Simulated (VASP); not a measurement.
# Zn3Ag (P-6m2) in VASP: further runs, part 2 of 2

VASP 6.6.1.

## Step 5: Single point, PBEsol

File INCAR:

```
PREC = Accurate ; ENCUT = 520
EDIFF = 1E-7 ; ISMEAR = 1
SIGMA = 0.15 ; LREAL = False
LASPH = True ; NELM = 80
ALGO = Normal ; ISIF = 2
LWAVE = False ; LCHARG = False
GGA = PS ; NBANDS = 32
```

File KPOINTS:

```
Automatic mesh
0
Gamma
  9 9 3
```

File POSCAR:

```
Zn3Ag
1.0
    2.8470090800      0.0000000000      0.0000000000
   -1.4235045400      2.4655821900      0.0000000000
    0.0000000000      0.0000000000      8.5584124300
Zn Ag
3 1
Direct
    0.6666666667      0.3333333333      0.5000000000
    0.3333333333      0.6666666667      0.2567962400
    0.3333333333      0.6666666667      0.7432037600
    0.6666666667      0.3333333333      0.0000000000
```

Potentials or basis: VASP PAW PBE potentials, release 64 (Zn, Ag).

Started as:

```bash
$ cat potpaw_PBE.64/Zn/POTCAR potpaw_PBE.64/Ag/POTCAR > POTCAR
$ mpirun -np 1 vasp_std > vasp.out
```

OUTCAR:

```text
PREC = Accurate
   ENCUT = 520
   EDIFF = 1E-7
   ISMEAR = 1
   LREAL = False
   LASPH = True
   NELM = 80
   ISIF = 2
   GGA = PS

 ion  position               nearest neighbor table
   1  0.667  0.333  0.500-   2 2.65   3 2.65   2 2.65   3 2.65   2 2.65   3 2.65
   2  0.333  0.667  0.257-   1 2.65   1 2.65   1 2.65   4 2.74   4 2.74   4 2.74
   3  0.333  0.667  0.743-   1 2.65   1 2.65   1 2.65   4 2.74   4 2.74   4 2.74
   4  0.667  0.333  0.000-   2 2.74   3 2.74   2 2.74   3 2.74   2 2.74   3 2.74

  LATTYP: Found a hexagonal cell.
 ALAT       =     2.8470090800
 C/A-ratio  =     3.0061064751

  Lattice vectors:

 A1 = (   2.8470090800,   0.0000000000,   0.0000000000)
 A2 = (  -1.4235045400,   2.4655821900,   0.0000000000)
 A3 = (   0.0000000000,   0.0000000000,   8.5584124300)

Analysis of symmetry for initial positions (statically):
=====================================================================
 Subroutine PRICEL returns:
 Original cell was already a primitive cell.

 Routine SETGRP: Setting up the symmetry group for a
 hexagonal supercell.

[... 169 lines left out ...]
  energy without entropy =       -8.22414221  energy(sigma->0) =       -8.22513868

 E-fermi :   4.7364     XC(G=0): -12.1352

 val. band max:        4.6815575201   @ k =   0.3333   0.0000   0.3333
 cond. band min:       4.8207425940   @ k =   0.3333   0.2222   0.0000
 fundamental gap:      0.1391850739
 Fermi energy:         4.7363935380

 k-point     1 :       0.0000    0.0000    0.0000
  band No.  band energies     occupation
      1      -5.4789      2.00000
      2      -3.7451      2.00000
      3      -3.5828      2.00000
      4      -3.0335      2.00000
      5      -2.8614      2.00000
      6      -2.8614      2.00000
[... 829 lines left out ...]
     31      10.6393      0.00000
     32      11.2615      0.00000

------------------------ aborting loop because EDIFF is reached ----------------------------------------

  FORCE on cell =-STRESS in cart. coord.  units (eV):
  Direction    XX          YY          ZZ          XY          YZ          ZX
  --------------------------------------------------------------------------------------
  -------------------------------------------------------------------------------------
  Total       -0.8875664     -0.8875664     -0.2772952      0.0000000      0.0000000     -0.0000000
  in kB      -23.6706332    -23.6706333     -7.3952242      0.0000000      0.0000000     -0.0000000
  external PRESSURE =     -18.2454969 kB  Pullay stress =       0.0000000 kB

 VOLUME and BASIS-vectors are now :
 -----------------------------------------------------------------------------
  energy-cutoff  :      520.00
  volume of cell :       60.08
      direct lattice vectors                 reciprocal lattice vectors
     2.847009080  0.000000000  0.000000000     0.351245806  0.202791861  0.000000000
    -1.423504540  2.465582190  0.000000000     0.000000000  0.405583721  0.000000000
     0.000000000  0.000000000  8.558412430     0.000000000  0.000000000  0.116844100

 POSITION                                       TOTAL-FORCE (eV/Angst)
 -----------------------------------------------------------------------------------
      1.42350      0.82186      4.27921        -0.000000      0.000000      0.000000
     -0.00000      1.64372      2.19777         0.000000     -0.000000      0.006101
     -0.00000      1.64372      6.36064         0.000000     -0.000000     -0.006101
      1.42350      0.82186      0.00000        -0.000000      0.000000      0.000000
 -----------------------------------------------------------------------------------
    total drift:                                0.000000     -0.000000     -0.000000

  FREE ENERGIE OF THE ION-ELECTRON SYSTEM (eV)
  ---------------------------------------------------
  free  energy   TOTEN  =        -8.2256369113 eV

  energy  without entropy=       -8.2241422092  energy(sigma->0) =       -8.22513868
```

OSZICAR:

```text
N       E                     dE             d eps       ncg     rms          rms(c)
DAV:   1     0.323073647532E+03    0.32307E+03   -0.22396E+04  1536   0.220E+03
DAV:   2     0.119776591348E+02   -0.31110E+03   -0.29111E+03  1536   0.417E+02
DAV:   3    -0.885470684066E+01   -0.20832E+02   -0.20644E+02  1744   0.117E+02
DAV:   4    -0.911572786437E+01   -0.26102E+00   -0.26089E+00  1720   0.135E+01
DAV:   5    -0.911788904508E+01   -0.21612E-02   -0.21611E-02  1784   0.104E+00    0.840E+00
DAV:   6    -0.828040258033E+01    0.83749E+00   -0.32633E+00  1784   0.245E+01    0.565E+00
DAV:   7    -0.824246488241E+01    0.37938E-01   -0.12659E-01  1760   0.458E+00    0.297E+00
DAV:   8    -0.822648026776E+01    0.15985E-01   -0.27520E-02  1696   0.314E+00    0.343E-01
DAV:   9    -0.822567258334E+01    0.80768E-03   -0.39415E-03  1872   0.248E+00    0.911E-02
DAV:  10    -0.822562980132E+01    0.42782E-04   -0.97667E-04  1888   0.488E-01    0.381E-02
DAV:  11    -0.822563620980E+01   -0.64085E-05   -0.13605E-04  1736   0.118E-01    0.151E-02
DAV:  12    -0.822563701568E+01   -0.80589E-06   -0.60806E-06  1808   0.279E-02    0.494E-03
DAV:  13    -0.822563703970E+01   -0.24011E-07   -0.16639E-06  1896   0.441E-02    0.259E-03
DAV:  14    -0.822563692356E+01    0.11614E-06   -0.28632E-07  1408   0.200E-02    0.357E-04
DAV:  15    -0.822563691127E+01    0.12287E-07   -0.80342E-08   904   0.255E-03
   1 F= -.82256369E+01 E0= -.82251387E+01  d E =-.149470E-02
```

stdout:

```text
POSCAR found type information on POSCAR ZnAg
 POSCAR found :  2 types and       4 ions
 scaLAPACK will be used
 -----------------------------------------------------------------------------
|                                                                             |
|                                                                             |
|     You enforced a specific xc type in the INCAR file but a different       |
|     I HOPE YOU KNOW WHAT YOU ARE DOING!                                     |
|                                                                             |
 -----------------------------------------------------------------------------

 LDA part: xc-table for (Slater+PW92), standard interpolation
 POSCAR, INCAR and KPOINTS ok, starting setup
 FFT: planning ... GRIDC
 FFT: planning ... GRID_SOFT
 FFT: planning ... GRID
 WAVECAR not read
 entering main loop
```

Run time: 1.9 min. Hardware: 1 thread of Intel Xeon 6975P-C, shared host; peak memory 0.2 GiB.

What came out:

```
Free energy            : -8.2256 eV
Pressure               : -1.8 GPa
Largest force          : 0.006 eV/Å
Band gap on the k mesh : none (metal or under the smearing width)
```

Forces on the atoms (eV/Å):
```
Zn   0.000  0.000  0.000
Zn   0.000  0.000  0.006
Zn   0.000  0.000 -0.006
Ag   0.000  0.000  0.000
```

Caveat: the PAW data sets were made with another functional, which shifts forces and pressure a little.

## Step 6: The runs side by side

| k mesh | mesh quality | gap on the mesh (eV) | pressure (GPa) | largest force (eV/Å) |
| --- | --- | --- | --- | --- |
| 3 × 3 × 1 | coarse | none | 0.0 | 0.19 |
| 5 × 5 × 2 | coarse | none | -1.9 | 0.04 |
| 7 × 7 × 2 | coarse | none | -2.1 | 0.27 |
| 9 × 9 × 3 | not flagged | none | -1.8 | 0.01 |

Alike in all rows: task single point; level PBEsol; potentials or basis VASP PAW PBE potentials, release 64 (Zn, Ag); no spin polarisation; cell as given; cutoff (eV) 520; smearing methfessel-paxton 0.15 eV.

Caveats: some runs use coarse meshes; the PAW data sets were made with another functional, which shifts forces and pressure a little.

Total energies depend on the potentials used, so only differences within one code and one set of settings carry meaning.
